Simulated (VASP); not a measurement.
# SiGe (P6_3mc) in VASP: notebook

Runs on SiGe. Level: PBE. Tasks: single point.

Everything below comes from runs of VASP 6.6.1. Logs are shortened: lines on timing, memory, paths and dates and some standing lists are left out, and cuts for length are marked.

### 1 Starting point

Symmetry: P6_3mc, No. 186, hexagonal system. Conventional cell: a = 3.904 Å, b = 3.904 Å, c = 6.451 Å, α = 90.00°, β = 90.00°, γ = 120.00°. Ge (site symmetry 3m) has 4 Si at 2.40 to 2.41 Å as nearest neighbours. Si (site symmetry 3m) is surrounded by 4 Ge at 2.40 to 2.41 Å.

The cell comes from a database or a generator and needn't be the stable form of this composition.

### 2 Single point, PBE

INCAR reads:

```
  PREC = Accurate
  ENCUT = 400
  EDIFF = 1E-6
  ISMEAR = 1
  SIGMA = 0.15
  LREAL = False
  LASPH = True
  NELM = 100
  ALGO = Normal
  ISIF = 2
  LWAVE = False
  LCHARG = False
  GGA = PE
  NBANDS = 26
  ADDGRID = False
```

KPOINTS reads:

```
Automatic mesh
0
Gamma
  14 14 8
```

POSCAR reads:

```
SiGe
1.0
    3.9044512986      0.0000000000      0.0000000000
   -1.9522256493      3.3813540124      0.0000000000
    0.0000000000      0.0000000000      6.4507830000
Ge Si
2 2
Direct
    0.3333333333      0.6666666667      0.0003920000
    0.6666666667      0.3333333333      0.5003920000
    0.3333333333      0.6666666667      0.3746070000
    0.6666666667      0.3333333333      0.8746070000
```

Potentials or basis: VASP PAW PBE potentials, release 64 (Ge_d, Si).

Launch:

```
$ cat potpaw_PBE.64/Ge_d/POTCAR potpaw_PBE.64/Si/POTCAR > POTCAR
$ mpirun -np 1 vasp_std > vasp.out
```

OUTCAR:

```text
PREC = Accurate
   ENCUT = 400
   EDIFF = 1E-6
   ISMEAR = 1
   LREAL = False
   LASPH = True
   NELM = 100
   ISIF = 2
   GGA = PE

 Found    120 irreducible k-points:

 Following reciprocal coordinates:
            Coordinates               Weight
  0.000000  0.000000  0.000000      1.000000
  0.071429 -0.000000  0.000000      6.000000
  0.142857  0.000000  0.000000      6.000000
  0.214286 -0.000000  0.000000      6.000000
  0.285714  0.000000  0.000000      6.000000
  0.357143 -0.000000  0.000000      6.000000
   k-points           NKPTS =    120   k-points in BZ     NKDIM =    120   number of bands    NBANDS=     26
   number of dos      NEDOS =    301   number of ions     NIONS =      4
   total plane-waves  NPLWV =  32928
   dimension x,y,z NGX =    28 NGY =   28 NGZ =   42
   dimension x,y,z NGXF=    56 NGYF=   56 NGZF=   84
   ions per type =               2   2
   NGX,Y,Z   is equivalent  to a cutoff of  11.92, 11.92, 10.82 a.u.
   NGXF,Y,Z  is equivalent  to a cutoff of  23.84, 23.84, 21.65 a.u.
 SYSTEM =  unknown system
   PREC   = accura    normal or accurate (medium, high low for compatibility)
   ISTART =      0    job   : 0-new  1-cont  2-samecut
   ICHARG =      2    charge: 1-file 2-atom 10-const
   ISPIN  =      1    spin polarized calculation?
   LNONCOLLINEAR =      F non collinear calculations
   LSORBIT =      F    spin-orbit coupling
   LASPH  =      T    aspherical Exc in radial PAW
   ENCUT  =  400.0 eV  29.40 Ry    5.42 a.u.   6.37  6.37 10.52*2*pi/ulx,y,z
   NELM   =    100;   NELMIN=  2; NELMDL= -5     # of ELM steps
   EDIFF  = 0.1E-05   stopping-criterion for ELM
   LREAL  =      F    real-space projection
   EDIFFG = 0.1E-04   stopping-criterion for IOM
   NSW    =      0    number of steps for IOM
   IBRION =     -1    ionic relax: 0-MD 1-quasi-New 2-CG
   NFREE  =      0    steps in history (QN), initial steepest desc. (CG)
   ISIF   =      2    stress and relaxation
   ISYM   =      2    0-nonsym 1-usesym 2-fastsym
   POTIM  = 0.5000    time-step for ionic-motion
   TEBEG  =    0.0;   TEEND  =   0.0 temperature during run
   PSTRESS=    0.0 pullay stress
   NELECT =      36.0000    total number of electrons
   NUPDOWN=      -1.0000    fix difference up-down
   EMIN   =  10.00;   EMAX   =-10.00  energy-range for DOS
   EFERMI =   0.00;   METHOD = LEGACY
   ISMEAR =     1;   SIGMA  =   0.15  broadening in eV -4-tet -1-fermi 0-gaus
   EFERMI_NEDOS =   21; number of points for ismear=-14 and -15
   IALGO  =     38    algorithm
   IMIX   =      4    mixing-type and parameters
     AMIX     =   0.40;   BMIX     =  1.00
     AMIX_MAG =   1.60;   BMIX_MAG =  1.00
  volume/ion in A,a.u.               =      21.29       143.68
  Fermi-wavevector in a.u.,A,eV,Ry     =   1.228631  2.321775 20.538443  1.509533
  Thomas-Fermi vector in A             =   2.363549
   LORBIT       =      0    0 simple, 1 ext, 2 COOP (PROOUT), +10 PAW based schemes
   GGA     = PE    functional components
   LHFCALC =     F    Hartree Fock is set to
   AEXX    =    0.0000 exact exchange contribution
   IVDW    =     0    specifies the selected vdW correction
   LEPSILON=     F    determine dielectric tensor
   LRPA    =     F    only Hartree local field effects (RPA)
 non-spin polarized calculation
 Methfessel and Paxton  Order N= 1 SIGMA  =   0.15
  energy-cutoff  :      400.00
  volume of cell :       85.17
 maximum number of plane-waves:      1574
 NGX is ok and might be reduce to    28
   NGX = 13   NGY = 13   NGZ = 21

 number of electron      35.9999982 magnetization

 Free energy of the ion-electron system (eV)
  ---------------------------------------------------
  ext. energy  EPLUGINS =         0.00000000
  ---------------------------------------------------
  free energy    TOTEN  =       -19.71689058 eV

  energy without entropy =      -19.71704061  energy(sigma->0) =      -19.71694059

 E-fermi :   5.6540     XC(G=0):  -9.6915

 val. band max:        5.6053248867   @ k =   0.0000   0.0000   0.0000
 cond. band min:       6.0613864188   @ k =   0.5000  -0.0000   0.0000
 fundamental gap:      0.4560615321
 Fermi energy:         5.6539978636

 k-point     1 :       0.0000    0.0000    0.0000
  band No.  band energies     occupation
      1     -18.9477      2.00000
      2     -18.9477      2.00000
      3     -18.9446      2.00000
      4     -18.9446      2.00000
      5     -18.9416      2.00000
      6     -18.9416      2.00000
[... 18 lines left out ...]
     25       9.9094      0.00000
     26      12.1976      0.00000

 k-point     2 :       0.0714   -0.0000    0.0000
  band No.  band energies     occupation
      1     -18.9478      2.00000
      2     -18.9476      2.00000
      3     -18.9448      2.00000
      4     -18.9444      2.00000
      5     -18.9416      2.00000
      6     -18.9414      2.00000
[... 18 lines left out ...]
     25      10.1408      0.00000
     26      11.7175      0.00000

 k-point     3 :       0.1429    0.0000    0.0000
  band No.  band energies     occupation
      1     -18.9481      2.00000
      2     -18.9469      2.00000
      3     -18.9450      2.00000
      4     -18.9436      2.00000
      5     -18.9411      2.00000
      6     -18.9406      2.00000
[... 18 lines left out ...]
     25      10.7636      0.00000
     26      11.0024      0.00000

 k-point     4 :       0.2143   -0.0000    0.0000
  band No.  band energies     occupation
      1     -18.9489      2.00000
      2     -18.9460      2.00000
      3     -18.9451      2.00000
      4     -18.9426      2.00000
      5     -18.9401      2.00000
      6     -18.9392      2.00000
[... 18 lines left out ...]
     25      11.6061      0.00000
     26      11.6460      0.00000

 k-point     5 :       0.2857    0.0000    0.0000
  band No.  band energies     occupation
      1     -18.9499      2.00000
      2     -18.9460      2.00000
      3     -18.9443      2.00000
      4     -18.9417      2.00000
      5     -18.9387      2.00000
      6     -18.9378      2.00000
[... 18 lines left out ...]
     25      12.2925      0.00000
     26      12.5876      0.00000

 k-point     6 :       0.3571   -0.0000    0.0000
  band No.  band energies     occupation
      1     -18.9509      2.00000
      2     -18.9465      2.00000
      3     -18.9432      2.00000
      4     -18.9409      2.00000
      5     -18.9376      2.00000
      6     -18.9366      2.00000
[... 18 lines left out ...]
     25      12.3758      0.00000
     26      13.0690      0.00000

 [... further k-points ...]

------------------------ aborting loop because EDIFF is reached ----------------------------------------

  FORCE on cell =-STRESS in cart. coord.  units (eV):
  Direction    XX          YY          ZZ          XY          YZ          ZX
  --------------------------------------------------------------------------------------
  -------------------------------------------------------------------------------------
  Total        1.0928756      1.0928756      1.0538161      0.0000000      0.0000000      0.0000000
  in kB       20.5597684     20.5597684     19.8249607      0.0000000      0.0000000      0.0000000
  external PRESSURE =      20.3148325 kB  Pullay stress =       0.0000000 kB

 VOLUME and BASIS-vectors are now :
 -----------------------------------------------------------------------------
  energy-cutoff  :      400.00
  volume of cell :       85.17
      direct lattice vectors                 reciprocal lattice vectors
     3.904451299  0.000000000  0.000000000     0.256117934  0.147869758  0.000000000
    -1.952225649  3.381354012  0.000000000     0.000000000  0.295739516  0.000000000
     0.000000000  0.000000000  6.450783000     0.000000000  0.000000000  0.155019941

 POSITION                                       TOTAL-FORCE (eV/Angst)
 -----------------------------------------------------------------------------------
     -0.00000      2.25424      0.00253         0.000000     -0.000000      0.015651
      1.95223      1.12712      3.22792        -0.000000      0.000000      0.015651
     -0.00000      2.25424      2.41651        -0.000000      0.000000     -0.015651
      1.95223      1.12712      5.64190        -0.000000      0.000000     -0.015651
 -----------------------------------------------------------------------------------
    total drift:                               -0.000000     -0.000000      0.001196

  FREE ENERGIE OF THE ION-ELECTRON SYSTEM (eV)
  ---------------------------------------------------
  free  energy   TOTEN  =       -19.7168905752 eV

  energy  without entropy=      -19.7170406109  energy(sigma->0) =      -19.71694059
```

stdout:

```text
POSCAR found type information on POSCAR GeSi
 POSCAR found :  2 types and       4 ions
 scaLAPACK will be used
 LDA part: xc-table for (Slater+PW92), standard interpolation
 POSCAR, INCAR and KPOINTS ok, starting setup
 FFT: planning ... GRIDC
 FFT: planning ... GRID_SOFT
 FFT: planning ... GRID
 WAVECAR not read
 entering main loop
```

Wall time 86 s (1 thread of AMD EPYC 9R45 (Zen 5), shared host); peak memory 0.25 GiB.

These settings aren't checked as converged: the numbers below hold their error.

Results:

```yaml
Free_energy: -19.7169 eV
Pressure: 2.0 GPa
Largest_force: 0.016 eV/Å
Band_gap_on_the_k_mesh: 0.46 eV, indirect (least direct gap 0.47 eV)
```

### 3 Single point, PBE

Changes to INCAR since step 2:

```diff
@@ -1,3 +1,3 @@
   PREC = Accurate
-  ENCUT = 400
+  ENCUT = 460
   EDIFF = 1E-6
```

KPOINTS is that of step 2.

POSCAR is that of step 2.

Potentials or basis: VASP PAW PBE potentials, release 64 (Ge_d, Si).

Launch:

```
$ cat potpaw_PBE.64/Ge_d/POTCAR potpaw_PBE.64/Si/POTCAR > POTCAR
$ mpirun -np 1 vasp_std > vasp.out
```

It took 97 s on 1 thread of AMD EPYC 9R45 (Zen 5), shared host; peak memory 0.28 GiB.

These settings aren't checked as converged: the numbers below hold their error.

What came out:

```
Free energy            : -19.7164 eV
Pressure               : 2.1 GPa
Largest force          : 0.015 eV/Å
Band gap on the k mesh : 0.46 eV, indirect (least direct gap 0.47 eV)
```
